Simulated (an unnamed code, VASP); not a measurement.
# Mo3Os: VASP beside the unnamed code, part 2 of 2

Aim: how closely do two programs agree when they are given the same cell, functional and k mesh? The two relaxations start from unlike cells of this crystal (the structure described is the unnamed code's start), so only their ends are compared.

VASP 6.6.1 and the unnamed code.

So far: Starting point; VASP: relaxation of cell and atoms, LDA.

### Step 3. The unnamed code: relaxation of cell and atoms, LDA

Level of this step: the unnamed code beside VASP: Kohn-Sham DFT, plane waves, LDA (unnamed code).

The unnamed code runs on its PAW soft_1 files.

Its own start cell and the same functional (in two slightly different forms), mesh and smearing now go to the unnamed code, which takes its cutoff from its data sets.

input.yaml

```yaml
crystal:
  lattice:
    - [4.968, 0.0, 0.0]
    - [0.0, 4.968, 0.0]
    - [0.0, 0.0, 4.968]
  atoms:
    - { symbol: Mo, position: [0.25, 0.0, 0.5] }
    - { symbol: Mo, position: [0.5, 0.75, 0.0] }
    - { symbol: Mo, position: [0.75, 0.0, 0.5] }
    - { symbol: Mo, position: [0.5, 0.25, 0.0] }
    - { symbol: Mo, position: [0.0, 0.5, 0.75] }
    - { symbol: Mo, position: [0.0, 0.5, 0.25] }
    - { symbol: Os, position: [0.0, 0.0, 0.0] }
    - { symbol: Os, position: [0.5, 0.5, 0.5] }
kpoints:
  mp_grid: { grid: [7, 7, 7] }
scf:
  occupations: { method: fermi_dirac, width: 0.05 }
hamiltonian:
  xc: lda
  pseudopotentials: { kind: paw, paw: { folder: soft_1 }, xc_functional: pbe }
relax:
  f_tol: 0.01
  max_steps: 60
  cell: { stress_tol: 0.02 }
output:
  forces: true
  stress: true
```

The run is started by

```bash
dft run input.yaml --threads 4 --pin off --max-ram 16384MiB --backend cpu --events-out ev --progress --plain --runs-dir out
```

Numbers of over 12 decimals in the logs are rounded to 6 here.

The program printed:

```text
Engine: dft, aarch64-unknown-linux-gnu
Pseudopotentials: kind: paw
Pseudopotential: Mo, paw, valence charge 14, recommended cutoff 420 eV (normal), soft_1/Mo.paw
Pseudopotential: Os, paw, valence charge 16, recommended cutoff 420 eV (normal), soft_1/Os.paw
Functional definition: SPW92
  exchange = slater_x
  correlation = pw_c
Crystal: 8 atoms, lattice volume = 122.615 Å³
Basis set: ecut = 420 eV, 2373 PW (Γ)
Bands: 70, of which v1, the nominal top of the filled ones, is band 58 counted from 1 (57 counted from 0)
Symmetry: 48 space group operations
Space group: Pm-3n (ITA 223), of the structure as read, at distance tolerance 5.0e-5 Å
k-points: 20 of 343
Non-local potential: Mo, projectors of the file, l = 0: 3, l = 1: 2, l = 2: 2, l = 3: 1
Non-local potential: Os, projectors of the file, l = 0: 3, l = 1: 2, l = 2: 2, l = 3: 1
PAW form: soft (Blöchl's): semilocal exchange-correlation on the pseudo side does not see the compensation charge
PAW frozen core: Mo, regenerated for the run's functional, and the local potential with it (the file was generated under x = pbe(κ = 0.804, μ = 0.219515), c = pbe(β = 0.066725))
PAW frozen core: Os, regenerated for the run's functional, and the local potential with it (the file was generated under x = pbe(κ = 0.804, μ = 0.219515), c = pbe(β = 0.066725))
PAW one-centre angular grid: Mo, 590 points (default); XC on 64 Gauss nodes
PAW one-centre angular grid: Os, 590 points (default); XC on 64 Gauss nodes
Initial density: superposition of atomic densities (chi_scale 0.1, normalization cell, long waves kept (reshape's long-wave potential 0.00 eV rms))
Initial wavefunctions: pseudopotential atomic-orbital guess
Functional: x = slater, c = lda
SCF iter   1: F=—  HF=-51302.612049 eV  |F-HF|=—  |Δ(HF+E_count)|=         —  Δρ=1.16e-1  dr2=2.34e1  ethr=3.10e-3  ⟨swp⟩=5.0  Hψ=4275  notcnv=0
preconditioner: auto → Kerker (q_TF=auto, 2.703 Å⁻¹)  [metal: Δε(μ)=0.007 eV  Ē_g=5.316 eV  σ=0.050 eV  W_gap=0.03  n_scr=32 (ndim 8)  ℏωp=24.2 eV  f_vac=0.000  D(μ)=8.11/eV (n_scr^D=80)]
SCF iter   2: F=—  HF=-51297.951702 eV  |F-HF|=—  |Δ(HF+E_count)|=    4.66e0  Δρ=6.28e-2  dr2=6.51e0  ethr=3.10e-3  ⟨swp⟩=2.4  Hψ=2524  notcnv=0  defer=50
SCF iter   3: F=—  HF=-51296.267272 eV  |F-HF|=—  |Δ(HF+E_count)|=    1.68e0  Δρ=8.93e-3  dr2=7.28e-2  ethr=3.10e-3  ⟨swp⟩=2.9  Hψ=2510  notcnv=0  defer=50
SCF iter   4: F=—  HF=-51296.263820 eV  |F-HF|=—  |Δ(HF+E_count)|=   3.45e-3  Δρ=2.82e-3  dr2=1.84e-2  ethr=6.28e-5  ⟨swp⟩=3.2  Hψ=2800  notcnv=0  defer=39
SCF iter   5: F=—  HF=-51296.261422 eV  |F-HF|=—  |Δ(HF+E_count)|=   2.40e-3  Δρ=7.36e-4  dr2=1.25e-3  ethr=1.58e-5  ⟨swp⟩=1.9  Hψ=1537  notcnv=0  defer=39
SCF iter   6: F=—  HF=-51296.261228 eV  |F-HF|=—  |Δ(HF+E_count)|=   1.94e-4  Δρ=7.41e-5  dr2=1.04e-5  ethr=1.07e-6  ⟨swp⟩=2.0  Hψ=1847  notcnv=0  defer=39
SCF iter   7: F=—  HF=-51296.261230 eV  |F-HF|=—  |Δ(HF+E_count)|=   1.66e-6  Δρ=5.64e-6  dr2=3.40e-8  ethr=8.62e-11  ⟨swp⟩=3.0  Hψ=5661  notcnv=0
SCF iter   8: F=-51296.261230 eV  HF=-51296.261230 eV  |F-HF|=4.23e-9  |Δ(HF+E_count)|=   7.42e-9  Δρ=1.45e-6  dr2=5.13e-9  ethr=2.93e-11  ⟨swp⟩=2.0  Hψ=4030  notcnv=0
SCF 1 converged in 8 iterations: F = -51296.261230 eV  dr2 = 5.13e-9
  greatest PAW one-centre occupation: 1.000 electrons in one spin orbital (limit 2), on the Os atom at site 7 (counted from 0), in its partial waves of l = 0
relax step   1: F+E_penalty+E_count = -51296.26123010 eV  Δ(F+E_penalty+E_count) = +0.000e0 eV  max|allowed force component| = 2.042e-18 eV/Å  Δτ_max = 0.0000 Å  P = -9.578 GPa  Ω = 122.615 Å³  (8 SCF iters, dr2 threshold 1.00e-7 eV, accepted)
[...]
relax step   4: F+E_penalty+E_count = -51296.37923050 eV  Δ(F+E_penalty+E_count) = -1.758e-3 eV  max|allowed force component| = 2.989e-17 eV/Å  Δτ_max = 0.0000 Å  P = +0.068 GPa  Ω = 118.771 Å³  energy of the carried Pulay correction = +5.391e-4 eV  (6 SCF iters, dr2 threshold 8.00e-7 eV, accepted)
[...]
relax step   5: F+E_penalty+E_count = -51296.37923221 eV  Δ(F+E_penalty+E_count) = -1.711e-6 eV  max|allowed force component| = 1.388e-17 eV/Å  Δτ_max = 0.0000 Å  P = -0.000 GPa  Ω = 118.796 Å³  energy of the carried Pulay correction = +5.356e-4 eV  (7 SCF iters, dr2 threshold 1.16e-8 eV, accepted)
[...]
relax step   6: F+E_penalty+E_count = -51296.37871352 eV  Δ(F+E_penalty+E_count) = +5.187e-4 eV  max|allowed force component| = 1.937e-17 eV/Å  Δτ_max = 0.0000 Å  P = +0.000 GPa  Ω = 118.796 Å³  stress off target by 3.09e-4 GPa  SCF on the basis re-selected at this cell (its energy is not comparable with the rows above)  (8 SCF iters)
basis re-selected at this cell: Δ(F+E_penalty+E_count) = +5.187e-4 eV, ΔP = +0.001 GPa vs the last step (what re-selecting the basis moved, of the pressure what is left beyond the Pulay correction that the steps carried, after the strain that the cell walked since its last selection, with what the two solves' SCF thresholds leave and, on support functions, any second-order correction that the steps lacked; it is no m [...]
SCF converged after 8 iterations
Free energy (F): -51296.378714 eV
Harris-Foulkes:  -51296.378714 eV  (|F-HF|=2.91e-11)
Internal energy: -51296.321361 eV  (E = F + TS)
E sigma→0 (E₀):  -51296.350037 eV
Entropy (-TS):   -0.057352 eV (-7.169 meV/atom)
Fermi energy:    22.461291 eV
--- Per-component energies (eV) ---
  E_band       = -449.602827
  E_kinetic    = 3531.079053
  E_local      = -6495.098726  (includes V_loc(G=0)·N_el)
  E_nonlocal   = 1326.250270
  E_hartree    = 2247.341643
  E_xc         = -1521.544887
  E_vxc        = -1815.151667  (∫ρ·V_xc dr)
  E_paw        = -36164.214359  (= ΣΔE_a)
  E_vpaw       = -1491.366141  (= ΣTr[D̂ρ^β])
  E_aug_tail   = 0.001098  (compensation charges beyond the density's cutoff)
  E_ewald      = -14223.697992
  E_core_change = 3.562539  (= ΣΔE_core)
  E_smearing   = -0.057352  (= −TS)
  E_closure    = -0.000000  (closes the sum)
  Σ components = -51296.378714   (vs F -51296.378714, Δ=0.00e0)
--- Forces (eV/Å), atoms counted from 1 ---
  atom   1  Mo    -0.00000000     0.00000000    -0.00000000
  atom   2  Mo     0.00000000    -0.00000000    -0.00000000
  atom   3  Mo     0.00000000    -0.00000000     0.00000000
  atom   4  Mo    -0.00000000     0.00000000     0.00000000
  atom   5  Mo     0.00000000     0.00000000     0.00000000
  atom   6  Mo    -0.00000000    -0.00000000    -0.00000000
  atom   7  Os     0.00000000     0.00000000     0.00000000
  atom   8  Os     0.00000000    -0.00000000    -0.00000000
  max |Σ_I F_I| component: 6.94e-18 eV/Å
--- Stress (GPa, compression-positive) ---
        0.000309      -0.000000      -0.000000
       -0.000000       0.000309       0.000000
       -0.000000       0.000000       0.000309
  P = ⅓ Tr σ = 0.0003 GPa (0.003 kbar)
--- Relaxed structure (5 steps of the walk, 4 accepted, 1 SCFs on fresh bases) ---
  F+E_penalty+E_count = -51296.37871352 eV   max|allowed force component| = 1.937e-17 eV/Å   (the final SCF, on the basis selected at the relaxed cell)
  cell:  # Å, volume = 118.7964 Å³
    - [4.915878, 0, 0]
    - [0, 4.915878, 0.0]
    - [0, 0.0, 4.915878]
  atoms:
    - { symbol: Mo, position: [0.25, 0, 0.5] }
    - { symbol: Mo, position: [0.5, 0.75, 0] }
    - { symbol: Mo, position: [0.75, 0, 0.5] }
    - { symbol: Mo, position: [0.5, 0.25, 0] }
    - { symbol: Mo, position: [0, 0.5, 0.75] }
    - { symbol: Mo, position: [0, 0.5, 0.25] }
    - { symbol: Os, position: [0, 0, 0] }
    - { symbol: Os, position: [0.5, 0.5, 0.5] }
```

Run time: 18 s. Hardware: 4 threads of Arm Neoverse V1, shared host; peak memory 0.59 GiB.

### Step 4. Comparison

Known differences besides the potentials themselves: the data sets hold 116 valence electrons in the unnamed code (on its PAW soft_1 files) and 100 in VASP; the cutoff is 420 eV in the unnamed code and 600 eV in VASP; VASP's log shows a relativistic correction to its local exchange, the unnamed code's none; the unnamed code adds a Pulay correction to the stress that steers its cell, VASP none. Total energies have different zeros and are not compared.

Compared:

```tsv
quantity	unnamed code	VASP	difference
volume (Å³)	118.80	119.15	-0.30 %
edge a after relaxation, in the typed setting (Å)	4.916	4.921	-0.10 %
```

### Step 5. Outcome

```
difference in volume (relaxation of cell and atoms, LDA) : -0.30 %
```

What this shows: The difference in volume is -0.30 % (relaxation of cell and atoms, LDA), within the 1.2 % picked in this series as the mark of a large difference, as far as the stopping tolerances let one tell. The data sets hold unlike numbers of valence electrons (116 in the unnamed code and 100 in VASP), so part of the differences may come from the potentials. 1 further pair of this series is not shown here. How closely two codes agree says nothing of how well the functional describes the real material.

[Lines on the potential files, build, host, timing and source positions are cut from VASP's logs without a mark.]

[Logs are printed without paths, hosts, clocks, repeated set-up lines and the standing remarks that a program may print on its own settings, such as how far it seeks lower states.]

[Hosts, paths, dates, database ids (printed as entryN), source tags and the programs' standing remarks are cut or masked in the printed files.]

[VASP runs that did not converge can be left out without a line of their own.]
